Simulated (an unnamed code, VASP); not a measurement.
# ZnNi3C: VASP beside the unnamed code

Wanted: the spread between two codes on one cell, functional and k mesh. The cell is taken from a series of runs on this material, whose earlier steps may have relaxed, scaled, displaced or heated it; both programs get it as it stands.

Method: plane waves, with VASP 6.6.1 beside it; PBEsol, in the unnamed code.

### Step 1. Set-up

The structure is orthorhombic, space group Cmcm (No. 63). The conventional cell has a = 5.261 Å, b = 5.266 Å, c = 7.433 Å, α = 90.00°, β = 90.00°, γ = 90.00°. Nearest to Zn lie 12 Ni at 2.59 to 2.68 Å. Nearest to Ni lie 2 C at 1.86 Å and 8 Ni at 2.59 to 2.67 Å and 4 Zn at 2.62 to 2.64 Å. Ni has 2 C at 1.86 Å and 4 Zn at 2.59 to 2.68 Å and 8 Ni at 2.59 to 2.67 Å nearest. Nearest to C lie 6 Ni at 1.86 Å. Farther neighbours are not listed.

Structure file:

```xyz
10
Lattice="2.6303 -2.6328 0.0000 2.6303 2.6328 0.0000 0.0000 0.0000 7.4330" Properties=species:S:1:pos:R:3 pbc="T T T"
Zn    2.6303    2.6062    5.5747
Zn    2.6303   -2.6062    1.8582
Ni    1.3151   -1.3164    0.0000
Ni    1.3151   -1.3164    3.7165
Ni    2.6303   -0.0722    5.5747
Ni    2.6303    0.0722    1.8582
Ni    1.3151    1.3164    0.0000
Ni    1.3151    1.3164    3.7165
C     2.6303    0.0000    0.0000
C     2.6303    0.0000    3.7165
```

### Step 2. VASP: relaxation of cell and atoms, PBEsol, pair 1

The relaxed volume is the usual yardstick between codes: in a stiff, nearly cubic crystal its relative difference is about their pressure difference at one cell divided by the bulk modulus.

Lines of VASP's logs that name or quote its potential files are left out.

Contents of INCAR:

```
SYSTEM = ZnNi3C
PREC = Accurate
ENCUT = 600
EDIFF = 1E-07
NELM = 120
ISMEAR = 1
SIGMA = 0.2
LREAL = .FALSE.
ALGO = Normal
GGA = PS
NBANDS = 57
LASPH = .TRUE.
LORBIT = 11
LWAVE = .FALSE.
LCHARG = .FALSE.
ISIF = 3
IBRION = 2
NSW = 80
EDIFFG = -0.005
GGA_COMPAT = .FALSE.
NELMIN = 4
KPAR = 2
```

Contents of POSCAR:

```
ZnNi3C
1.0
    2.6302740000     -2.6328150000      0.0000000000
    2.6302740000      2.6328150000      0.0000000000
    0.0000000000      0.0000000000      7.4329770000
Zn Ni C
2 6 2
Direct
    0.0050521970      0.9949478030      0.7500000336
    0.9949478030      0.0050521970      0.2499999664
    0.4999999050      0.0000000950      0.0000000000
    0.4999999050      0.0000000950      0.5000000673
    0.5137185864      0.4862814136      0.7500000336
    0.4862814136      0.5137185864      0.2499999664
    0.0000000950      0.4999999050      0.0000000000
    0.0000000950      0.4999999050      0.5000000673
    0.5000000000      0.5000000000      0.0000000000
    0.5000000000      0.5000000000      0.5000000673
```

Contents of KPOINTS:

```
Automatic mesh
0
Gamma
10 10 6
0 0 0
```

The projector-augmented-wave data sets are Zn, Ni and C (PBE family, release 64).

On the command line:

```bash
$ mpirun -np 2 vasp_std
```

Numbers of over 12 decimals in the logs are rounded to 6 here.

Log:

```text
[banner, memory and clock lines left out]
running    2 mpi-ranks, on    1 nodes
 distrk:  each k-point on    1 cores,    2 groups
 distr:  one band on    1 cores,    1 groups

 POSCAR found type information on POSCAR ZnNiC
 POSCAR found :  3 types and      10 ions
|                                                                             |
|               ----> ADVICE to this user running VASP <----                  |
|                                                                             |
|     You enforced a specific xc type in the INCAR file but a different       |
|     [... a line on the potential file left out ...]
|     I HOPE YOU KNOW WHAT YOU ARE DOING!                                     |
|                                                                             |

 LDA part: xc-table for (Slater+PW92), standard interpolation
 POSCAR, INCAR and KPOINTS ok, starting setup
 FFT: planning ... GRIDC
 FFT: planning ... GRID_SOFT
 FFT: planning ... GRID
 WAVECAR not read
 entering main loop
       N       E                     dE             d eps       ncg     rms          rms(c)
DAV:   1     0.818357534626E+03    0.81836E+03   -0.44897E+04 14144   0.264E+03
DAV:   2     0.462483390087E+02   -0.77211E+03   -0.73478E+03 14136   0.528E+02
DAV:   3    -0.651781739842E+02   -0.11143E+03   -0.10639E+03 14534   0.216E+02
DAV:   4    -0.728735293975E+02   -0.76954E+01   -0.75156E+01 16804   0.515E+01
DAV:   5    -0.731043094028E+02   -0.23078E+00   -0.23045E+00 15463   0.884E+00    0.373E+01
DAV:   6    -0.688367742365E+02    0.42675E+01   -0.11620E+02 18326   0.123E+02    0.271E+01
DAV:   7    -0.601067376504E+02    0.87300E+01   -0.41487E+01 16808   0.128E+02    0.114E+01
DAV:   8    -0.604408261664E+02   -0.33409E+00   -0.83440E+00 16712   0.287E+01    0.539E+00
DAV:   9    -0.613116342458E+02   -0.87081E+00   -0.50021E+00 17540   0.376E+01    0.131E+01
DAV:  10    -0.602437973286E+02    0.10678E+01   -0.28210E+00 17712   0.277E+01    0.909E-01
DAV:  11    -0.602446380057E+02   -0.84068E-03   -0.18201E-01 15168   0.292E+00    0.440E-01
DAV:  12    -0.602443580835E+02    0.27992E-03   -0.88608E-03 16503   0.991E-01    0.248E-01
DAV:  13    -0.602443833445E+02   -0.25261E-04   -0.11564E-03 17120   0.461E-01    0.983E-02
DAV:  14    -0.602443277125E+02    0.55632E-04   -0.29176E-04 21616   0.162E-01    0.387E-02
DAV:  15    -0.602443285309E+02   -0.81841E-06   -0.34724E-05 16028   0.602E-02    0.102E-02
DAV:  16    -0.602443287852E+02   -0.25426E-06   -0.49281E-06 16992   0.217E-02    0.648E-03
DAV:  17    -0.602443281201E+02    0.66501E-06   -0.10161E-06 20199   0.110E-02    0.129E-03
DAV:  18    -0.602443280567E+02    0.63395E-07   -0.21215E-07 10204   0.453E-03
   1 F= -.60244328E+02 E0= -.60240115E+02  d E =-.602443E+02
 curvature:   0.00 expect dE= 0.000E+00 dE for cont linesearch  0.000E+00
 trial: gam= 0.00000 g(F)=  0.150E-05 g(S)=  0.589E-03 ort = 0.000E+00 (trialstep = 0.100E+01)
 search vector abs. value=  0.591E-03
 bond charge predicted
       N       E                     dE             d eps       ncg     rms          rms(c)
DAV:   1    -0.602566684687E+02   -0.12340E-01   -0.14423E-01 14427   0.427E+00    0.927E-01
DAV:   2    -0.602519390924E+02    0.47294E-02   -0.94714E-02 14717   0.387E+00    0.623E-01
DAV:   3    -0.602449203614E+02    0.70187E-02   -0.28903E-02 14697   0.254E+00    0.273E-01
DAV:   4    -0.602449340381E+02   -0.13677E-04   -0.33859E-03 18422   0.889E-01    0.297E-01
DAV:   5    -0.602445833789E+02    0.35066E-03   -0.28465E-03 17187   0.934E-01    0.178E-01
DAV:   6    -0.602443063379E+02    0.27704E-03   -0.50193E-04 17264   0.370E-01    0.186E-02
DAV:   7    -0.602443029832E+02    0.33546E-05   -0.71542E-05 15152   0.676E-02    0.702E-03
DAV:   8    -0.602443036641E+02   -0.68082E-06   -0.74941E-06 15618   0.213E-02    0.569E-03
DAV:   9    -0.602443042068E+02   -0.54274E-06   -0.70136E-07 12365   0.111E-02    0.176E-03
DAV:  10    -0.602443045424E+02   -0.33562E-06   -0.32165E-07 10534   0.524E-03    0.725E-04
DAV:  11    -0.602443045131E+02    0.29338E-07   -0.16570E-08  7229   0.151E-03
   2 F= -.60244305E+02 E0= -.60240048E+02  d E =0.235437E-04
 trial-energy change:    0.000024  1 .order    0.000011   -0.000591    0.000613
 step:   0.4753(harm=  0.4908)  dis= 0.00009  next Energy=   -60.244467 (dE=-0.139E-03)
 bond charge predicted
       N       E                     dE             d eps       ncg     rms          rms(c)
DAV:   1    -0.602478534239E+02   -0.35489E-02   -0.39636E-02 14421   0.223E+00    0.486E-01
DAV:   2    -0.602465502276E+02    0.13032E-02   -0.25987E-02 14694   0.202E+00    0.326E-01
DAV:   3    -0.602446315053E+02    0.19187E-02   -0.79204E-03 14686   0.134E+00    0.142E-01
DAV:   4    -0.602446253230E+02    0.61824E-05   -0.88217E-04 18407   0.448E-01    0.149E-01
DAV:   5    -0.602445465130E+02    0.78810E-04   -0.77218E-04 17169   0.482E-01    0.967E-02
DAV:   6    -0.602444682912E+02    0.78222E-04   -0.14635E-04 17145   0.202E-01    0.100E-02
DAV:   7    -0.602444669898E+02    0.13014E-05   -0.20267E-05 14919   0.344E-02    0.380E-03
DAV:   8    -0.602444668141E+02    0.17575E-06   -0.19961E-06 15567   0.114E-02    0.291E-03
DAV:   9    -0.602444665319E+02    0.28221E-06   -0.20462E-07  9204   0.562E-03    0.787E-04
DAV:  10    -0.602444664000E+02    0.13189E-06   -0.11811E-07  7843   0.358E-03    0.518E-04
DAV:  11    -0.602444664124E+02   -0.12398E-07   -0.93081E-09  7141   0.749E-04
   3 F= -.60244466E+02 E0= -.60240232E+02  d E =-.138356E-03
 curvature:  -0.25 expect dE=-0.305E-06 dE for cont linesearch -0.188E-07
 trial: gam=-0.00928 g(F)=  0.119E-05 g(S)=  0.542E-07 ort = 0.673E-05 (trialstep = 0.895E+00)
 search vector abs. value=  0.117E-05
 reached required accuracy - stopping structural energy minimisation
```

Hardware: 2 MPI ranks of Intel Xeon Platinum 8259CL at 2.50GHz (Skylake/Cascade Lake), shared host.

Parts of OUTCAR (step 2):

```text
ion  position               nearest neighbor table
   1  0.005  0.995  0.750-   5 2.59   4 2.62   3 2.62   8 2.62   7 2.62   5 2.63   5 2.63   8 2.64
                             7 2.64   4 2.64   3 2.64   5 2.68
   2  0.995  0.005  0.250-   6 2.59   7 2.62   3 2.62   8 2.62   4 2.62   6 2.63   6 2.63   3 2.64
                             7 2.64   4 2.64   8 2.64   6 2.68
   3  0.500  0.000  0.000-   9 1.86   9 1.86   5 2.59   6 2.59   1 2.62   2 2.62   7 2.63   7 2.63
                             7 2.63   7 2.63   2 2.64   1 2.64   6 2.67   5 2.67
   4  0.500  0.000  0.500-  10 1.86  10 1.86   5 2.59   6 2.59   1 2.62   2 2.62   8 2.63   8 2.63
                             8 2.63   8 2.63   1 2.64   2 2.64   5 2.67   6 2.67
   5  0.514  0.486  0.750-  10 1.86   9 1.86   1 2.59   4 2.59   3 2.59   8 2.59   7 2.59   1 2.63
                             1 2.63   8 2.67   7 2.67   4 2.67   3 2.67   1 2.68
   6  0.486  0.514  0.250-   9 1.86  10 1.86   2 2.59   7 2.59   3 2.59   8 2.59   4 2.59   2 2.63
                             2 2.63   3 2.67   7 2.67   4 2.67   8 2.67   2 2.68
   7  0.000  0.500  0.000-   9 1.86   9 1.86   6 2.59   5 2.59   2 2.62   1 2.62   3 2.63   3 2.63
                             3 2.63   3 2.63   1 2.64   2 2.64   5 2.67   6 2.67
   8  0.000  0.500  0.500-  10 1.86  10 1.86   5 2.59   6 2.59   1 2.62   2 2.62   4 2.63   4 2.63
                             4 2.63   4 2.63   1 2.64   2 2.64   5 2.67   6 2.67
   9  0.500  0.500  0.000-   5 1.86   6 1.86   3 1.86   7 1.86   7 1.86   3 1.86
  10  0.500  0.500  0.500-   5 1.86   6 1.86   4 1.86   8 1.86   8 1.86   4 1.86

  LATTYP: Found a base centered orthorhombic cell.
 ALAT       =     5.2605480000
 B/A-ratio  =     1.0009660590
 C/A-ratio  =     1.4129662917

 Subroutine GETGRP returns: Found  8 space group operations
 (whereof  4 operations were pure point group operations)

The static configuration has the point symmetry C_2h.
 The point group associated with its full space group is D_2h.

 Found    124 irreducible k-points:

   k-points           NKPTS =    124   k-points in BZ     NKDIM =    124   number of bands    NBANDS=     57

   dimension x,y,z NGX =    30 NGY =   30 NGZ =   60
   dimension x,y,z NGXF=    60 NGYF=   60 NGZF=  120

   ENCUT  =  600.0 eV  44.10 Ry    6.64 a.u.   7.43  7.43 14.85*2*pi/ulx,y,z

   NELECT =      92.0000    total number of electrons

 k-points in reciprocal lattice and weights: Automatic mesh
   0.00000000  0.00000000  0.00000000       0.002
   0.10000000  0.00000000  0.00000000       0.007
   0.20000000  0.00000000  0.00000000       0.007
   0.30000000  0.00000000  0.00000000       0.007
   0.40000000  0.00000000  0.00000000       0.007
   0.50000000  0.00000000  0.00000000       0.003
   0.10000000  0.10000000  0.00000000       0.003
   0.20000000  0.10000000  0.00000000       0.007
   0.30000000  0.10000000  0.00000000       0.007
[...]
-0.40000000  0.40000000  0.50000000       0.003
   0.50000000  0.50000000  0.50000000       0.002

 average (electrostatic) potential at core
       1 -31.1900       2 -31.1900       3 -83.4629       4 -83.4629       5 -83.4755
       6 -83.4754       7 -83.4629       8 -83.4629       9 -47.7131      10 -47.7131

 E-fermi :   7.8517

 k-point     1 :       0.0000    0.0000    0.0000
  band No.  band energies     occupation
    ...
     42       7.0476      2.00000
     43       7.0594      2.00000
     44       7.0601      2.00000
     45       7.0712      2.00000
     46       7.3827      2.00450
     47       8.0262     -0.01270
     48       8.0422     -0.03894
     49      10.7218     -0.00000
     50      11.0448     -0.00000
     51      11.3525     -0.00000
    ...

 k-point     2 :       0.1000    0.0000    0.0000
  band No.  band energies     occupation
    ...
     42       6.9568      2.00000
     43       7.0575      2.00000
     44       7.1271      2.00000
     45       7.1334      2.00000
     46       7.3459      2.00203
     47       8.0009      0.05021
     48       8.1776     -0.04343
     49      10.7007     -0.00000
     50      10.7705     -0.00000
     51      11.5828     -0.00000
    ...

 k-point     3 :       0.2000    0.0000    0.0000
  band No.  band energies     occupation
    ...
     42       6.7611      2.00000
     43       7.0577      2.00000
     44       7.2382      2.00013
     45       7.3300      2.00141
     46       7.3566      2.00258
     47       7.9272      0.40927
     48       8.4938     -0.00005
     49       9.8526     -0.00000
     50      10.8334     -0.00000
     51      11.7200     -0.00000
    ...

  Total        0.0015377      0.0013550      0.0026540      0.0000000     -0.0000000      0.0000000
  in kB        0.0238981      0.0210591      0.0412467      0.0000000     -0.0000000      0.0000000
  external PRESSURE =       0.0287346 kB  Pullay stress =       0.0000000 kB

  energy-cutoff  :      600.00
  volume of cell :      103.09
      direct lattice vectors                 reciprocal lattice vectors
     2.631487740 -2.634030085  0.000000000     0.190006585 -0.189823193  0.000000000
     2.631487740  2.634030085 -0.000000000     0.190006585  0.189823193 -0.000000000
     0.000000000  0.000000000  7.436431266     0.000000000  0.000000000  0.134473105

 POSITION                                       TOTAL-FORCE (eV/Angst)
 -----------------------------------------------------------------------------------
      2.63149      2.60742      5.57732        -0.000000      0.000632     -0.000000
      2.63149     -2.60742      1.85911        -0.000000     -0.000632     -0.000000
      1.31574     -1.31701      0.00000        -0.000000      0.000000     -0.000000
      1.31574     -1.31701      3.71822        -0.000000      0.000000     -0.000000
      2.63149     -0.07218      5.57732        -0.000000      0.003453     -0.000000
      2.63149      0.07218      1.85911        -0.000000     -0.003453      0.000000
      1.31574      1.31701     -0.00000        -0.000000      0.000000     -0.000000
      1.31574      1.31701      3.71822        -0.000000      0.000000     -0.000000
      2.63149      0.00000      0.00000        -0.000000      0.000000     -0.000000
      2.63149      0.00000      3.71822         0.000000      0.000000     -0.000000
 -----------------------------------------------------------------------------------
    total drift:                                0.000154     -0.000003     -0.000133

  FREE ENERGIE OF THE ION-ELECTRON SYSTEM (eV)
  ---------------------------------------------------
  free  energy   TOTEN  =       -60.2444664124 eV

  energy  without entropy=      -60.2317641478  energy(sigma->0) =      -60.24023232

 reached required accuracy - stopping structural energy minimisation

 total charge
# of ion       s       p       d       tot
------------------------------------------
    1        0.558   0.481   9.758  10.797
    2        0.558   0.481   9.758  10.797
    3        0.472   0.636   8.473   9.581
    4        0.472   0.636   8.473   9.581
    5        0.473   0.638   8.472   9.584
    6        0.473   0.638   8.472   9.584
    7        0.472   0.636   8.473   9.581
    8        0.472   0.636   8.473   9.581
    9        0.884   1.560   0.000   2.444
   10        0.884   1.560   0.000   2.444
--------------------------------------------------
tot          5.720   7.903  70.353  83.976

[... 3 further parts left out ...]
```

CONTCAR:

```
ZnNi3C
   1.00000000000000
     2.6314877396712459   -2.6340300849354503    0.0000000000000000
     2.6314877396712459    2.6340300849354503   -0.0000000000000000
     0.0000000000000000    0.0000000000000000    7.4364312658157274
  Zn              Ni              C
     2     6     2
Direct
     0.0050515019939360    0.9949484980060641    0.7500000336000028
     0.9949484980060641    0.0050515019939360    0.2499999663999972
     0.4999999050000028    0.0000000949999972    0.0000000000000000
     0.4999999050000028    0.0000000949999972    0.5000000673000002
     0.5137014159396199    0.4862985840603801    0.7500000336000028
     0.4862985840603801    0.5137014159396199    0.2499999663999972
     0.0000000949999972    0.4999999050000028    0.0000000000000000
     0.0000000949999972    0.4999999050000028    0.5000000673000002
     0.5000000000000000    0.5000000000000000    0.0000000000000000
     0.5000000000000000    0.5000000000000000    0.5000000673000002
```

This run has no spin polarisation, so a moment on Ni, if there is one, isn't seen.

(Part 1 of 3 ends here.)

[Lines on the potential files, build, host, timing and source positions are cut from VASP's logs without a mark.]

[Logs are printed without paths, hosts, clocks, repeated set-up lines and the standing remarks that a program may print on its own settings, such as how far it seeks lower states.]

[Hosts, paths, dates, database ids (printed as entryN), source tags and the programs' standing remarks are cut or masked in the printed files.]

[VASP runs that did not converge can be left out without a line of their own.]
